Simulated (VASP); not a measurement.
# MnF2: hyperfine terms and field gradients, part 2 of 4

Wanted: contact terms and field gradients at the nuclei of MnF2. The start is a cell from a database of measured crystal structures.

VASP 6.6.1, plane waves and PAW; the level of theory is named at each step.

So far: Set-up; Local probes at PBE.

### Step 2. Local probes at PBE (continued)

Level of this step: PBE, DFT+U (Mn d 3.5 eV), spin-polarised from a ferromagnetic start; plane waves and PAW (Mn_pv, F) (VASP).

From OUTCAR (step 2):

```text
ion  position               nearest neighbor table
   1  0.500  0.500  0.500-   3 2.10   5 2.10   4 2.13   6 2.13   4 2.13   6 2.13
   2  0.000  0.000  0.000-   4 2.10   6 2.10   5 2.13   3 2.13   3 2.13   5 2.13
   3  0.805  0.195  0.500-   1 2.10   2 2.13   2 2.13
   4  0.695  0.695  0.000-   2 2.10   1 2.13   1 2.13
   5  0.195  0.805  0.500-   1 2.10   2 2.13   2 2.13
   6  0.305  0.305  0.000-   2 2.10   1 2.13   1 2.13

  LATTYP: Found a simple tetragonal cell.
 ALAT       =     4.8738000000
 C/A-ratio  =     0.6792851574

 Subroutine GETGRP returns: Found 16 space group operations
 (whereof  8 operations were pure point group operations)

The static configuration has the point symmetry D_2h.
 The point group associated with its full space group is D_4h.

 Found     50 irreducible k-points:

   k-points           NKPTS =     50   k-points in BZ     NKDIM =     50   number of bands    NBANDS=     41

   dimension x,y,z NGX =    40 NGY =   40 NGZ =   28
   dimension x,y,z NGXF=    80 NGYF=   80 NGZF=   56

   ENCUT  =  560.0 eV  41.16 Ry    6.42 a.u.   9.40  9.40  6.39*2*pi/ulx,y,z

   NELECT =      54.0000    total number of electrons

 k-points in reciprocal lattice and weights: Automatic mesh
   0.00000000  0.00000000  0.00000000       0.003
   0.16666667  0.00000000  0.00000000       0.014
   0.33333333  0.00000000  0.00000000       0.014
   0.50000000  0.00000000  0.00000000       0.007
   0.16666667  0.16666667  0.00000000       0.014
   0.33333333  0.16666667  0.00000000       0.028
   0.50000000  0.16666667  0.00000000       0.014
   0.33333333  0.33333333  0.00000000       0.014
   0.50000000  0.33333333  0.00000000       0.014
[...]
0.50000000  0.33333333  0.50000000       0.014
   0.50000000  0.50000000  0.50000000       0.003

atom =   1  type =  1  l = 2

 onsite density matrix

spin component  1

  0.9696  0.0000  0.0195  0.0000  0.0000
  0.0000  0.9647  0.0000  0.0168  0.0000
  0.0195  0.0000  0.9594  0.0000 -0.0000
  0.0000  0.0168  0.0000  0.9647  0.0000
  0.0000  0.0000 -0.0000  0.0000  0.9476

spin component  2

  0.0449  0.0000  0.0247  0.0000 -0.0000
  0.0000  0.0369  0.0000  0.0221  0.0000
  0.0247  0.0000  0.0301  0.0000  0.0000
  0.0000  0.0221  0.0000  0.0369  0.0000
 -0.0000  0.0000  0.0000  0.0000  0.0137

 occupancies and eigenvectors

  o =  0.0117  v =  0.0000  0.0000  0.0000  0.0000  0.0000 -0.5975 -0.0000  0.8018  0.0000 -0.0000      0.0000  0.0000  0.0000  0.0000  0.0000  0.0000  0.0000  0.0000  0.0000  0.0000
  o =  0.0137  v =  0.0000  0.0000  0.0000  0.0000  0.0000 -0.0000  0.0000  0.0000  0.0000  1.0000      0.0000  0.0000  0.0000  0.0000  0.0000  0.0000  0.0000  0.0000  0.0000  0.0000
  o =  0.0148  v =  0.0000  0.0000  0.0000  0.0000  0.0000  0.0000  0.7071  0.0000 -0.7071 -0.0000      0.0000  0.0000  0.0000  0.0000  0.0000  0.0000  0.0000  0.0000  0.0000  0.0000
  o =  0.0590  v =  0.0000  0.0000  0.0000  0.0000  0.0000  0.0000 -0.7071  0.0000 -0.7071  0.0000      0.0000  0.0000  0.0000  0.0000  0.0000  0.0000  0.0000  0.0000  0.0000  0.0000
  o =  0.0633  v =  0.0000  0.0000  0.0000  0.0000  0.0000 -0.8018 -0.0000 -0.5975  0.0000 -0.0000      0.0000  0.0000  0.0000  0.0000  0.0000  0.0000  0.0000  0.0000  0.0000  0.0000
  o =  0.9443  v = -0.6111 -0.0000  0.7915  0.0000  0.0000  0.0000  0.0000  0.0000  0.0000  0.0000      0.0000  0.0000  0.0000  0.0000  0.0000  0.0000  0.0000  0.0000  0.0000  0.0000
  o =  0.9476  v = -0.0000  0.0000  0.0000  0.0000 -1.0000  0.0000  0.0000  0.0000  0.0000  0.0000      0.0000  0.0000  0.0000  0.0000  0.0000  0.0000  0.0000  0.0000  0.0000  0.0000
  o =  0.9479  v =  0.0000  0.7071  0.0000 -0.7071  0.0000  0.0000  0.0000  0.0000  0.0000  0.0000      0.0000  0.0000  0.0000  0.0000  0.0000  0.0000  0.0000  0.0000  0.0000  0.0000
  o =  0.9815  v =  0.0000  0.7071  0.0000  0.7071  0.0000  0.0000  0.0000  0.0000  0.0000  0.0000      0.0000  0.0000  0.0000  0.0000  0.0000  0.0000  0.0000  0.0000  0.0000  0.0000
  o =  0.9847  v = -0.7915 -0.0000 -0.6111  0.0000  0.0000  0.0000  0.0000  0.0000  0.0000  0.0000      0.0000  0.0000  0.0000  0.0000  0.0000  0.0000  0.0000  0.0000  0.0000  0.0000

atom =   2  type =  1  l = 2

 onsite density matrix

spin component  1

  0.9696  0.0000 -0.0195  0.0000  0.0000
  0.0000  0.9647  0.0000 -0.0168  0.0000
 -0.0195  0.0000  0.9594  0.0000 -0.0000
  0.0000 -0.0168  0.0000  0.9647  0.0000
  0.0000  0.0000 -0.0000  0.0000  0.9476

spin component  2

  0.0449  0.0000 -0.0247  0.0000 -0.0000
  0.0000  0.0369  0.0000 -0.0221  0.0000
 -0.0247  0.0000  0.0301  0.0000  0.0000
  0.0000 -0.0221  0.0000  0.0369  0.0000
 -0.0000  0.0000  0.0000  0.0000  0.0137

 occupancies and eigenvectors

  o =  0.0117  v =  0.0000  0.0000  0.0000  0.0000  0.0000 -0.5975  0.0000 -0.8018  0.0000  0.0000      0.0000  0.0000  0.0000  0.0000  0.0000  0.0000  0.0000  0.0000  0.0000  0.0000
  o =  0.0137  v =  0.0000  0.0000  0.0000  0.0000  0.0000 -0.0000 -0.0000 -0.0000  0.0000 -1.0000      0.0000  0.0000  0.0000  0.0000  0.0000  0.0000  0.0000  0.0000  0.0000  0.0000
  o =  0.0148  v =  0.0000  0.0000  0.0000  0.0000  0.0000  0.0000 -0.7071  0.0000 -0.7071  0.0000      0.0000  0.0000  0.0000  0.0000  0.0000  0.0000  0.0000  0.0000  0.0000  0.0000
  o =  0.0590  v =  0.0000  0.0000  0.0000  0.0000  0.0000  0.0000 -0.7071  0.0000  0.7071  0.0000      0.0000  0.0000  0.0000  0.0000  0.0000  0.0000  0.0000  0.0000  0.0000  0.0000
  o =  0.0633  v =  0.0000  0.0000  0.0000  0.0000  0.0000 -0.8018  0.0000  0.5975  0.0000  0.0000      0.0000  0.0000  0.0000  0.0000  0.0000  0.0000  0.0000  0.0000  0.0000  0.0000
  o =  0.9443  v = -0.6111  0.0000 -0.7915  0.0000 -0.0000  0.0000  0.0000  0.0000  0.0000  0.0000      0.0000  0.0000  0.0000  0.0000  0.0000  0.0000  0.0000  0.0000  0.0000  0.0000
  o =  0.9476  v = -0.0000 -0.0000 -0.0000  0.0000  1.0000  0.0000  0.0000  0.0000  0.0000  0.0000      0.0000  0.0000  0.0000  0.0000  0.0000  0.0000  0.0000  0.0000  0.0000  0.0000
  o =  0.9479  v =  0.0000 -0.7071  0.0000 -0.7071 -0.0000  0.0000  0.0000  0.0000  0.0000  0.0000      0.0000  0.0000  0.0000  0.0000  0.0000  0.0000  0.0000  0.0000  0.0000  0.0000
  o =  0.9815  v =  0.0000  0.7071  0.0000 -0.7071  0.0000  0.0000  0.0000  0.0000  0.0000  0.0000      0.0000  0.0000  0.0000  0.0000  0.0000  0.0000  0.0000  0.0000  0.0000  0.0000
  o =  0.9847  v = -0.7915  0.0000  0.6111  0.0000 -0.0000  0.0000  0.0000  0.0000  0.0000  0.0000      0.0000  0.0000  0.0000  0.0000  0.0000  0.0000  0.0000  0.0000  0.0000  0.0000

 the core state eigenenergies are
   1-  1s  -6418.3261  2s   -732.8760  2p   -619.1247  3s    -75.3848
   2-  1s  -6418.3261  2s   -732.8760  2p   -619.1247  3s    -75.3848
   3-  1s   -652.1479
   4-  1s   -652.1479
   5-  1s   -652.1479
   6-  1s   -652.1479

 E-fermi :   3.2449

 spin component 1
 k-point     1 :       0.0000    0.0000    0.0000
  band No.  band energies     occupation
    ...
     28       0.1209      1.00000
     29       0.6217      1.00000
     30       1.6997      1.00000
     31       1.6997      1.00000
     32       2.2667      1.00000
     33       4.5613      0.00000
     34       9.9370      0.00000
     35       9.9370      0.00000
     36      11.1982      0.00000
     37      12.8952      0.00000
    ...

 k-point     2 :       0.1667    0.0000    0.0000
  band No.  band energies     occupation
    ...
     28       0.2931      1.00000
     29       0.5678      1.00000
     30       1.6637      1.00000
     31       1.6722      1.00000
     32       2.1682      1.00000
     33       4.8986      0.00000
     34       9.2939      0.00000
     35      10.1208      0.00000
     36      11.4611      0.00000
     37      13.2630      0.00000
    ...

 k-point     3 :       0.3333    0.0000    0.0000
  band No.  band energies     occupation
    ...
     28       0.4047      1.00000
     29       0.8173      1.00000
     30       1.5923      1.00000
     31       1.6088      1.00000
     32       1.8675      1.00000
     33       5.7706      0.00000
     34       8.1502      0.00000
     35      10.6172      0.00000
     36      11.5433      0.00000
     37      13.4103      0.00000
    ...

 k-point     4 :       0.5000    0.0000    0.0000
  band No.  band energies     occupation
    ...
     28       0.1845      1.00000
     29       1.3920      1.00000
     30       1.3920      1.00000
     31       1.5647      1.00000
     32       1.5647      1.00000
     33       6.9210      0.00000
     34       6.9210      0.00000
     35      11.2161      0.00000
     36      11.2161      0.00000
     37      13.2294      0.00000
    ...

 k-point     5 :       0.1667    0.1667    0.0000
  band No.  band energies     occupation
    ...
     28       0.4169      1.00000
     29       0.5260      1.00000
     30       1.6005      1.00000
     31       1.6986      1.00000
     32       2.0603      1.00000
     33       5.2223      0.00000
     34       9.3182      0.00000
     35       9.6509      0.00000
     36      11.6527      0.00000
     37      13.5239      0.00000
    ...

 k-point     6 :       0.3333    0.1667    0.0000
  band No.  band energies     occupation
    ...
     28       0.4053      1.00000
     29       0.7930      1.00000
     30       1.5638      1.00000
     31       1.6668      1.00000
     32       1.7483      1.00000
     33       6.0549      0.00000
     34       8.3312      0.00000
     35      10.0137      0.00000
     36      11.3513      0.00000
     37      13.4442      0.00000
    ...

  Total        2.2705970      2.2705970      2.5538234      0.0000000      0.0000000      0.0000000
  in kB       46.2589111     46.2589111     52.0290868      0.0000000      0.0000000      0.0000000
  external PRESSURE =      48.1823030 kB  Pullay stress =       0.0000000 kB

  energy-cutoff  :      560.00
  volume of cell :       78.64
      direct lattice vectors                 reciprocal lattice vectors
     4.873800000  0.000000000  0.000000000     0.205178711  0.000000000  0.000000000
     0.000000000  4.873800000  0.000000000     0.000000000  0.205178711  0.000000000
     0.000000000  0.000000000  3.310700000     0.000000000  0.000000000  0.302050926

 POSITION                                       TOTAL-FORCE (eV/Angst)
 -----------------------------------------------------------------------------------
      2.43690      2.43690      1.65535        -0.000000      0.000000      0.000000
      0.00000      0.00000      0.00000        -0.000000      0.000000      0.000000
      3.92487      0.94893      1.65535        -0.036659      0.036659      0.000000
      3.38583      3.38583      0.00000         0.036659      0.036659      0.000000
      0.94893      3.92487      1.65535         0.036659     -0.036659      0.000000
      1.48797      1.48797      0.00000        -0.036659     -0.036659      0.000000
 -----------------------------------------------------------------------------------
    total drift:                               -0.000000     -0.000000     -0.000000

  FREE ENERGIE OF THE ION-ELECTRON SYSTEM (eV)
  ---------------------------------------------------
  free  energy   TOTEN  =       -37.9762470223 eV

  energy  without entropy=      -37.9762470223  energy(sigma->0) =      -37.97624702

 Electric field gradients after diagonalization (V/A^2)
 (convention: |V_zz| > |V_xx| > |V_yy|)
----------------------------------------------------------------------
 ion       V_xx      V_yy      V_zz     asymmetry (V_yy - V_xx)/ V_zz
----------------------------------------------------------------------
   1     -15.093    -9.421    24.514       0.231
   2     -15.093    -9.421    24.514       0.231
   3      38.976    19.190   -58.165       0.340
   4      38.976    19.190   -58.165       0.340
   5      38.976    19.190   -58.165       0.340
   6      38.976    19.190   -58.165       0.340
----------------------------------------------------------------------

 Fermi contact (isotropic) hyperfine coupling parameter (MHz)
 -------------------------------------------------------------
  ion      A_pw      A_1PS     A_1AE     A_1c      A_tot
 -------------------------------------------------------------
   1      12.238    12.238     4.438   -11.611     4.439
   2      12.238    12.238     4.438   -11.611     4.439
   3       0.304     0.303     2.006    -0.209     2.007
   4       0.304     0.303     2.006    -0.209     2.007
   5       0.304     0.303     2.006    -0.209     2.007
   6       0.304     0.303     2.006    -0.209     2.007
 -------------------------------------------------------------

 Total hyperfine coupling parameters after diagonalization (MHz)
 (convention: |A_zz| > |A_xx| > |A_yy|)
 ----------------------------------------------------------------------
  ion      A_xx      A_yy      A_zz     asymmetry (A_yy - A_xx)/ A_zz
 ----------------------------------------------------------------------
   1       4.455     4.342     4.519      -0.025
   2       4.455     4.342     4.519      -0.025
   3       2.054     1.762     2.204      -0.132
   4       2.054     1.762     2.204      -0.132
   5       2.054     1.762     2.204      -0.132
   6       2.054     1.762     2.204      -0.132
 ---------------------------------------------------------------------

 total charge
# of ion       s       p       d       tot
------------------------------------------
    1        0.165   6.147   4.950  11.262
    2        0.165   6.147   4.950  11.262
    3        1.731   4.379   0.000   6.110
    4        1.731   4.379   0.000   6.110
    5        1.731   4.379   0.000   6.110
    6        1.731   4.379   0.000   6.110
--------------------------------------------------
tot          7.252  29.811   9.900  46.964

 magnetization (x)
# of ion       s       p       d       tot
------------------------------------------
    1        0.024   0.022   4.634   4.680
    2        0.024   0.022   4.634   4.680
    3        0.007   0.054   0.000   0.061
    4        0.007   0.054   0.000   0.061
    5        0.007   0.054   0.000   0.061
    6        0.007   0.054   0.000   0.061
--------------------------------------------------
tot          0.075   0.260   9.269   9.604

[... 6 further parts left out ...]
```

The magnetic state follows from one typed start and may not be the lowest. These are scalar-relativistic Kohn-Sham levels of the ground state, with no core hole, so they are not binding energies.

This step gave:

```yaml
free_energy_toten: -37.98 eV
fermi_energy: 3.245 eV
pressure: 4.818 GPa
moment_of_the_cell_from_the_last_line_of_the_log: 10 μB
```

Spin moment in the PAW sphere by atom:

```tsv
atom	spin moment in the PAW sphere (μB)
Mn1	4.68
Mn2	4.68
F3	0.06
F4	0.06
F5	0.06
F6	0.06
```

For a gyromagnetic ratio of 1 MHz/T at every nucleus. The program has divided the terms by the spin of the whole cell, so they fall as a cell holds more magnetic ions. A_tot leaves out the core's term, which the program lists beside it. Hyperfine Fermi contact, by row:

```tsv
atom	A_tot (MHz)	core term A_1c (MHz)	contact term, their sum (MHz)
Mn1	4.439	-11.61	-7.172
Mn2	4.439	-11.61	-7.172
F3	2.007	-0.209	1.798
F4	2.007	-0.209	1.798
F5	2.007	-0.209	1.798
F6	2.007	-0.209	1.798
```

The two shallowest core shells; atoms whose shallowest level rounds to another's at 0.01 eV are left out. Core levels, by row:

```tsv
atom	shell	level below the valence-band top (eV)
Mn1	2p	621.4
Mn1	3s	77.65
F3	1s	654.4
```

Ordered as |Vzz| ≥ |Vxx| ≥ |Vyy|, the program's way. Electric field gradients, by row:

```tsv
atom	Vxx (V/Å²)	Vyy (V/Å²)	Vzz (V/Å²)	asymmetry
Mn1	-15.09	-9.421	24.51	0.231
Mn2	-15.09	-9.421	24.51	0.231
F3	38.98	19.19	-58.16	0.34
F4	38.98	19.19	-58.16	0.34
F5	38.98	19.19	-58.16	0.34
F6	38.98	19.19	-58.16	0.34
```

The largest gradient is -58.16 V/Å², at F3.

Wall times in the study that this comes from, which may hold more runs than are used here (VASP, SCF and field gradients, MnF2, 6 atoms, k-mesh 6×6×8, cutoff 560 eV), all on 4 MPI ranks of Intel Xeon 6975P-C (Granite Rapids), shared host:

| level | wall time |
| --- | --- |
| PBE+U, spin-polarised | 61 s |
| r2SCAN+U, spin-polarised | 2.8 min |

(Continued in part 3 of 4.)

[Lines on the potential files, build, host, timing and source positions are cut from VASP's logs without a mark.]

[Logs are printed without paths, hosts, clocks, repeated set-up lines and the standing remarks that a program may print on its own settings, such as how far it seeks lower states.]

[Hosts, paths, dates, database ids (printed as entryN), source tags and the programs' standing remarks are cut or masked in the printed files.]
